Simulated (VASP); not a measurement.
# SrTl (P4/mmm) in VASP: a series of runs

The runs below take SrTl through single point, with PBEsol.

Everything below comes from runs of VASP 6.6.1. Logs are shortened: lines on timing, memory, paths and dates and some standing lists are left out, and cuts for length are marked.

## (1) The cell of the first run

The structure is tetragonal, space group P4/mmm (No. 123). Conventional cell: a = 4.133 Å, b = 4.133 Å, c = 4.234 Å, α = 90.00°, β = 90.00°, γ = 90.00°. Within 4.7 Å of Sr (site symmetry 4/mmm) lie 8 Tl at 3.61 Å and 6 Sr at 4.13 to 4.23 Å. Tl (site symmetry 4/mmm) has 8 Sr at 3.61 Å and 6 Tl at 4.13 to 4.23 Å within 4.7 Å.

## (2) Single point, PBEsol (strain +0.025 along x and y, +0.050 along z)

INCAR

```
  PREC = Accurate
  ENCUT = 520
  EDIFF = 1E-7
  ISMEAR = 0
  SIGMA = 0.15
  LREAL = False
  LASPH = True
  NELM = 80
  ALGO = Fast
  ISIF = 2
  LWAVE = False
  LCHARG = False
  GGA = PS
  NBANDS = 18
```

KPOINTS

```
Automatic mesh
0
Gamma
  12 12 12
```

POSCAR

```
SrTl
1.0
    4.1328000000      0.0000000000      0.0000000000
    0.0000000000      4.1328000000      0.0000000000
    0.0000000000      0.0000000000      4.2336000000
Sr Tl
1 1
Direct
    0.0000000000      0.0000000000      0.0000000000
    0.5000000000      0.5000000000      0.5000000000
```

Potentials or basis: VASP PAW PBE potentials, release 64 (Sr_sv, Tl_d).

The run is started by

```console
cat potpaw_PBE.64/Sr_sv/POTCAR potpaw_PBE.64/Tl_d/POTCAR > POTCAR
mpirun -np 1 vasp_std > vasp.out
```

OUTCAR:

```text
PREC = Accurate
   ENCUT = 520
   EDIFF = 1E-7
   ISMEAR = 0
   LREAL = False
   LASPH = True
   NELM = 80
   ISIF = 2
   GGA = PS

 ion  position               nearest neighbor table
   1  0.000  0.000  0.000-   2 3.61   2 3.61   2 3.61   2 3.61   2 3.61   2 3.61   2 3.61   2 3.61

   2  0.500  0.500  0.500-   1 3.61   1 3.61   1 3.61   1 3.61   1 3.61   1 3.61   1 3.61   1 3.61

  LATTYP: Found a simple tetragonal cell.
 ALAT       =     4.1328000000
 C/A-ratio  =     1.0243902439

  Lattice vectors:

 A1 = (   4.1328000000,   0.0000000000,   0.0000000000)
 A2 = (   0.0000000000,   4.1328000000,   0.0000000000)
 A3 = (   0.0000000000,   0.0000000000,   4.2336000000)

Analysis of symmetry for initial positions (statically):
=====================================================================
 Subroutine PRICEL returns:
 Original cell was already a primitive cell.

 Routine SETGRP: Setting up the symmetry group for a
 simple tetragonal supercell.

 Subroutine GETGRP returns: Found 16 space group operations
 (whereof 16 operations were pure point group operations)
 out of a pool of 16 trial point group operations.

The static configuration has the point symmetry D_4h.

Analysis of symmetry for dynamics (positions and initial velocities):
=====================================================================
 Subroutine PRICEL returns:
 Original cell was already a primitive cell.

 Routine SETGRP: Setting up the symmetry group for a
 simple tetragonal supercell.

 Subroutine GETGRP returns: Found 16 space group operations
 (whereof 16 operations were pure point group operations)
 out of a pool of 16 trial point group operations.

The dynamic configuration has the point symmetry D_4h.

 Subroutine INISYM returns: Found 16 space group operations
 (whereof 16 operations are pure point group operations),
 and found     1 'primitive' translations

----------------------------------------------------------------------------------------

                                     Primitive cell

  volume of cell :      72.3100

  direct lattice vectors                    reciprocal lattice vectors
     4.132800000  0.000000000  0.000000000     0.241966705  0.000000000  0.000000000
     0.000000000  4.132800000  0.000000000     0.000000000  0.241966705  0.000000000
     0.000000000  0.000000000  4.233600000     0.000000000  0.000000000  0.236205593

  length of vectors
[... 74 lines left out ...]
   ISTART =      0    job   : 0-new  1-cont  2-samecut
   ICHARG =      2    charge: 1-file 2-atom 10-const
   ISPIN  =      1    spin polarized calculation?
   LNONCOLLINEAR =      F non collinear calculations
   LSORBIT =      F    spin-orbit coupling
   LASPH  =      T    aspherical Exc in radial PAW
   ENCUT  =  520.0 eV  38.22 Ry    6.18 a.u.   7.68  7.68  7.87*2*pi/ulx,y,z
   NELM   =     80;   NELMIN=  2; NELMDL= -5     # of ELM steps
   EDIFF  = 0.1E-06   stopping-criterion for ELM
   LREAL  =      F    real-space projection
   EDIFFG = 0.1E-05   stopping-criterion for IOM
   NSW    =      0    number of steps for IOM
   IBRION =     -1    ionic relax: 0-MD 1-quasi-New 2-CG
   NFREE  =      0    steps in history (QN), initial steepest desc. (CG)
   ISIF   =      2    stress and relaxation
   ISYM   =      2    0-nonsym 1-usesym 2-fastsym
   POTIM  = 0.5000    time-step for ionic-motion
   TEBEG  =    0.0;   TEEND  =   0.0 temperature during run
   PSTRESS=    0.0 pullay stress
   NELECT =      23.0000    total number of electrons
   NUPDOWN=      -1.0000    fix difference up-down
   EMIN   =  10.00;   EMAX   =-10.00  energy-range for DOS
   EFERMI =   0.00;   METHOD = LEGACY
   ISMEAR =     0;   SIGMA  =   0.15  broadening in eV -4-tet -1-fermi 0-gaus
   EFERMI_NEDOS =   21; number of points for ismear=-14 and -15
   IALGO  =     68    algorithm
   IMIX   =      4    mixing-type and parameters
     AMIX     =   0.40;   BMIX     =  1.00
     AMIX_MAG =   1.60;   BMIX_MAG =  1.00
  volume/ion in A,a.u.               =      36.16       243.99
  Fermi-wavevector in a.u.,A,eV,Ry     =   1.117510  2.111787 16.991331  1.248828
  Thomas-Fermi vector in A             =   2.254133
   LORBIT       =      0    0 simple, 1 ext, 2 COOP (PROOUT), +10 PAW based schemes
   GGA     = PS    functional components
   LHFCALC =     F    Hartree Fock is set to
   AEXX    =    0.0000 exact exchange contribution
   IVDW    =     0    specifies the selected vdW correction
   LEPSILON=     F    determine dielectric tensor
   LRPA    =     F    only Hartree local field effects (RPA)
 non-spin polarized calculation
 RMM-DIIS sequential band-by-band and
 Gauss-broadening in eV      SIGMA  =   0.15
  energy-cutoff  :      520.00
  volume of cell :       72.31
 maximum number of plane-waves:      1984
 NGX is ok and might be reduce to    32
   NGX = 15   NGY = 15   NGZ = 15

 number of electron      22.9999997 magnetization

 Free energy of the ion-electron system (eV)
  ---------------------------------------------------
  ext. energy  EPLUGINS =         0.00000000
  ---------------------------------------------------
  free energy    TOTEN  =        -5.35287037 eV

  energy without entropy =       -5.33454902  energy(sigma->0) =       -5.34370969

 E-fermi :   3.6782     XC(G=0):  -9.0368

 val. band max:        3.6725507004   @ k =   0.2500   0.1667   0.3333
 cond. band min:       3.6960975970   @ k =   0.4167   0.3333   0.3333
 fundamental gap:      0.0235468966
 Fermi energy:         3.6781924541

 k-point     1 :       0.0000    0.0000    0.0000
  band No.  band energies     occupation
      1     -32.2609      2.00000
      2     -14.2316      2.00000
      3     -14.2204      2.00000
      4     -14.2204      2.00000
      5      -7.6508      2.00000
      6      -7.6381      2.00000
[... 481 lines left out ...]
      5      -7.6340      2.00000
      6      -7.5986      2.00000
[... 10 lines left out ...]
     17       8.9179      0.00000
     18       9.3114      0.00000

 [... further k-points ...]
[... 5 lines left out ...]
  --------------------------------------------------------------------------------------
  -------------------------------------------------------------------------------------
  Total       -1.1043113     -1.1043113     -1.1918664      0.0000000      0.0000000      0.0000000
  in kB      -24.4682840    -24.4682840    -26.4082467      0.0000000      0.0000000      0.0000000
  external PRESSURE =     -25.1149382 kB  Pullay stress =       0.0000000 kB

 VOLUME and BASIS-vectors are now :
 -----------------------------------------------------------------------------
  energy-cutoff  :      520.00
  volume of cell :       72.31
      direct lattice vectors                 reciprocal lattice vectors
     4.132800000  0.000000000  0.000000000     0.241966705  0.000000000  0.000000000
     0.000000000  4.132800000  0.000000000     0.000000000  0.241966705  0.000000000
     0.000000000  0.000000000  4.233600000     0.000000000  0.000000000  0.236205593

 POSITION                                       TOTAL-FORCE (eV/Angst)
 -----------------------------------------------------------------------------------
      0.00000      0.00000      0.00000         0.000000      0.000000      0.000000
      2.06640      2.06640      2.11680         0.000000      0.000000      0.000000
 -----------------------------------------------------------------------------------
    total drift:                                0.000000      0.000000     -0.000000

  FREE ENERGIE OF THE ION-ELECTRON SYSTEM (eV)
  ---------------------------------------------------
  free  energy   TOTEN  =        -5.3528703655 eV

  energy  without entropy=       -5.3345490244  energy(sigma->0) =       -5.34370969
```

OSZICAR:

```text
N       E                     dE             d eps       ncg     rms          rms(c)
DAV:   1     0.107705246127E+03    0.10771E+03   -0.11477E+04  7080   0.114E+03
DAV:   2    -0.189403405787E+01   -0.10960E+03   -0.10774E+03  8184   0.248E+02
DAV:   3    -0.536304923120E+01   -0.34690E+01   -0.34454E+01 11408   0.343E+01
DAV:   4    -0.542119927852E+01   -0.58150E-01   -0.58048E-01  8948   0.360E+00
DAV:   5    -0.542208646144E+01   -0.88718E-03   -0.88687E-03  9564   0.429E-01    0.149E+01
RMM:   6    -0.536448405965E+01    0.57602E-01   -0.12010E-01  7460   0.242E+00    0.843E+00
RMM:   7    -0.535374435535E+01    0.10740E-01   -0.84812E-02  7947   0.246E+00    0.680E-01
RMM:   8    -0.535249598752E+01    0.12484E-02   -0.18331E-02  9088   0.870E-01    0.128E-01
RMM:   9    -0.535275963999E+01   -0.26365E-03   -0.27420E-03 10399   0.229E-01    0.898E-02
RMM:  10    -0.535284934220E+01   -0.89702E-04   -0.61106E-04 11675   0.927E-02    0.560E-02
RMM:  11    -0.535286067142E+01   -0.11329E-04   -0.13421E-04 10567   0.591E-02    0.235E-02
RMM:  12    -0.535286645774E+01   -0.57863E-05   -0.56954E-05 11540   0.269E-02    0.750E-03
RMM:  13    -0.535286831382E+01   -0.18561E-05   -0.16595E-05 11721   0.155E-02    0.487E-03
RMM:  14    -0.535286944772E+01   -0.11339E-05   -0.65875E-06 10936   0.927E-03    0.284E-03
RMM:  15    -0.535286989166E+01   -0.44394E-06   -0.26581E-06  9516   0.579E-03    0.187E-03
RMM:  16    -0.535287014244E+01   -0.25078E-06   -0.12282E-06  8079   0.388E-03    0.123E-03
RMM:  17    -0.535287030739E+01   -0.16495E-06   -0.60777E-07  7729   0.297E-03    0.383E-04
RMM:  18    -0.535287036546E+01   -0.58076E-07   -0.31792E-07  6202   0.181E-03
   1 F= -.53528704E+01 E0= -.53437097E+01  d E =-.183213E-01
```

stdout:

```text
POSCAR found type information on POSCAR SrTl
 POSCAR found :  2 types and       2 ions
 scaLAPACK will be used
[... 30 lines left out ...]
WARNING in EDDRMM: call to ZHEGV failed, returncode =   6  3     11
 num prob  num prob  num prob  num prob  num prob  num prob  num prob RMM:  17    -0.535287030739E+01   -0.16495E-06   -0.60777E-07  7729   0.297E-03    0.383E-04
 num prob  num prob  num prob  num prob  num prob  num prob  num prob  num prob  num prob  num prob  num prob  num prob  num prob  num prob  num prob  num prob  num prob  num prob  num prob  num prob  num prob  num prob  num prob  num prob  num prob  num prob  num prob  num prob  num prob  num prob  num prob  num prob  num prob  num prob  num prob  num prob  num prob RMM:  18    -0.535287036546E+01   -0.58076E-07   -0.31792E-07  6202   0.181E-03
```

Run time: 84 s. Hardware: 1 thread of Intel Xeon 6975P-C (Granite Rapids), shared host; peak memory 0.38 GiB.

What came out:

```yaml
Free_energy: -5.3529 eV
Pressure: -2.5 GPa
Band_gap_on_the_k_mesh: zero (an odd number of electrons rules out a gap without spin polarisation)
```

Caveat: the cell differs from its parent crystal (strain +0.025 along x and y, +0.050 along z); the PAW data sets were made with another functional, which shifts forces and pressure a little; spin-orbit coupling is left out, which moves the levels of the heavy elements.

## (3) Single point, PBEsol (strain +0.050 along x and y, +0.025 along z)

INCAR

```
SYSTEM = SrTl
PREC = Accurate ; ENCUT = 520
EDIFF = 1E-6 ; ISMEAR = 0
SIGMA = 0.15 ; LREAL = .False.
LASPH = .True. ; NELM = 100
ALGO = Fast ; ISIF = 2
LWAVE = .False. ; LCHARG = .True.
GGA = PS ; LELF = .True.
LVHAR = .True. ; NBANDS = 18
```

KPOINTS

```
Automatic mesh
0
Gamma
  12 12 12
  0 0 0
```

POSCAR

```
SrTl
1.0
    4.2336000000      0.0000000000      0.0000000000
    0.0000000000      4.2336000000      0.0000000000
    0.0000000000      0.0000000000      4.1328000000
Sr Tl
1 1
Direct
    0.0000000000      0.0000000000      0.0000000000
    0.5000000000      0.5000000000      0.5000000000
```

Potentials or basis: VASP PAW PBE potentials, release 64 (Sr_sv, Tl_d).

The run is started by

```console
cat potpaw_PBE.64/Sr_sv/POTCAR potpaw_PBE.64/Tl_d/POTCAR > POTCAR
mpirun -np 1 vasp_std > vasp.out
```

OUTCAR:

```text
SYSTEM = SrTl
   PREC = Accurate
   ENCUT = 520
   EDIFF = 1E-6
   ISMEAR = 0
   LREAL = .False.
   LASPH = .True.
   NELM = 100
   ISIF = 2
   GGA = PS

 ion  position               nearest neighbor table
   1  0.000  0.000  0.000-   2 3.64   2 3.64   2 3.64   2 3.64   2 3.64   2 3.64   2 3.64   2 3.64

   2  0.500  0.500  0.500-   1 3.64   1 3.64   1 3.64   1 3.64   1 3.64   1 3.64   1 3.64   1 3.64

  LATTYP: Found a simple tetragonal cell.
 ALAT       =     4.2336000000
 C/A-ratio  =     0.9761904762

  Lattice vectors:

 A1 = (   4.2336000000,   0.0000000000,   0.0000000000)
 A2 = (   0.0000000000,   4.2336000000,   0.0000000000)
 A3 = (   0.0000000000,   0.0000000000,   4.1328000000)

Analysis of symmetry for initial positions (statically):
=====================================================================
 Subroutine PRICEL returns:
 Original cell was already a primitive cell.

 Routine SETGRP: Setting up the symmetry group for a
 simple tetragonal supercell.

 Subroutine GETGRP returns: Found 16 space group operations
 (whereof 16 operations were pure point group operations)
 out of a pool of 16 trial point group operations.

The static configuration has the point symmetry D_4h.

Analysis of symmetry for dynamics (positions and initial velocities):
=====================================================================
[... 157 lines left out ...]

  energy without entropy =       -5.30406444  energy(sigma->0) =       -5.31362842

 E-fermi :   3.5300     XC(G=0):  -8.9379

 val. band max:        3.5273892694   @ k =   0.3333   0.3333   0.4167
 cond. band min:       3.5405964403   @ k =   0.4167   0.3333   0.3333
 fundamental gap:      0.0132071709
 Fermi energy:         3.5300292257

 k-point     1 :       0.0000    0.0000    0.0000
  band No.  band energies     occupation
      1     -32.4652      2.00000
      2     -14.4298      2.00000
      3     -14.4298      2.00000
      4     -14.4198      2.00000
      5      -7.7778      2.00000
      6      -7.7659      2.00000
[... 481 lines left out ...]
      5      -7.7603      2.00000
      6      -7.7329      2.00000
[... 10 lines left out ...]
     17       8.6626      0.00000
     18       9.1925      0.00000

 [... further k-points ...]
[... 5 lines left out ...]
  --------------------------------------------------------------------------------------
  -------------------------------------------------------------------------------------
  Total       -1.3814019     -1.3814019     -1.2569708      0.0000000     -0.0000000      0.0000000
  in kB      -29.8790380    -29.8790380    -27.1876544      0.0000000     -0.0000000      0.0000000
  external PRESSURE =     -28.9819101 kB  Pullay stress =       0.0000000 kB

 VOLUME and BASIS-vectors are now :
 -----------------------------------------------------------------------------
  energy-cutoff  :      520.00
  volume of cell :       74.07
      direct lattice vectors                 reciprocal lattice vectors
     4.233600000  0.000000000  0.000000000     0.236205593  0.000000000  0.000000000
     0.000000000  4.233600000  0.000000000     0.000000000  0.236205593  0.000000000
     0.000000000  0.000000000  4.132800000     0.000000000  0.000000000  0.241966705

 POSITION                                       TOTAL-FORCE (eV/Angst)
 -----------------------------------------------------------------------------------
      0.00000      0.00000      0.00000         0.000000      0.000000      0.000000
      2.11680      2.11680      2.06640         0.000000      0.000000      0.000000
 -----------------------------------------------------------------------------------
    total drift:                                0.000000      0.000000     -0.000000

  FREE ENERGIE OF THE ION-ELECTRON SYSTEM (eV)
  ---------------------------------------------------
  free  energy   TOTEN  =        -5.3231924030 eV

  energy  without entropy=       -5.3040644388  energy(sigma->0) =       -5.31362842
```

stdout:

```text
POSCAR found type information on POSCAR SrTl
 POSCAR found :  2 types and       2 ions
 scaLAPACK will be used
 -----------------------------------------------------------------------------
|                                                                             |
|                                                                             |
|     You enforced a specific xc type in the INCAR file but a different       |
|     I HOPE YOU KNOW WHAT YOU ARE DOING!                                     |
|                                                                             |
 -----------------------------------------------------------------------------

 LDA part: xc-table for (Slater+PW92), standard interpolation
 POSCAR, INCAR and KPOINTS ok, starting setup
 FFT: planning ... GRIDC
 FFT: planning ... GRID_SOFT
 FFT: planning ... GRID
 WAVECAR not read
 entering main loop
WARNING in EDDRMM: call to ZHEGV failed, returncode =   8  4     14
WARNING in EDDRMM: call to ZHEGV failed, returncode =   6  3     12
WARNING in EDDRMM: call to ZHEGV failed, returncode =   8  4     15
WARNING in EDDRMM: call to ZHEGV failed, returncode =   8  4     14
WARNING in EDDRMM: call to ZHEGV failed, returncode =   8  4     15
```

It took 74 s on 1 thread of Intel Xeon 6975P-C (Granite Rapids), shared host; peak memory 0.38 GiB.

Results:

```yaml
Free_energy: -5.3232 eV
Pressure: -2.9 GPa
Band_gap_on_the_k_mesh: zero (an odd number of electrons rules out a gap without spin polarisation)
```

Caveat: the cell differs from its parent crystal (strain +0.050 along x and y, +0.025 along z); the PAW data sets were made with another functional, which shifts forces and pressure a little; spin-orbit coupling is left out, which moves the levels of the heavy elements.

The gap in the log of VASP goes by the Fermi energy; the results here count the filled bands.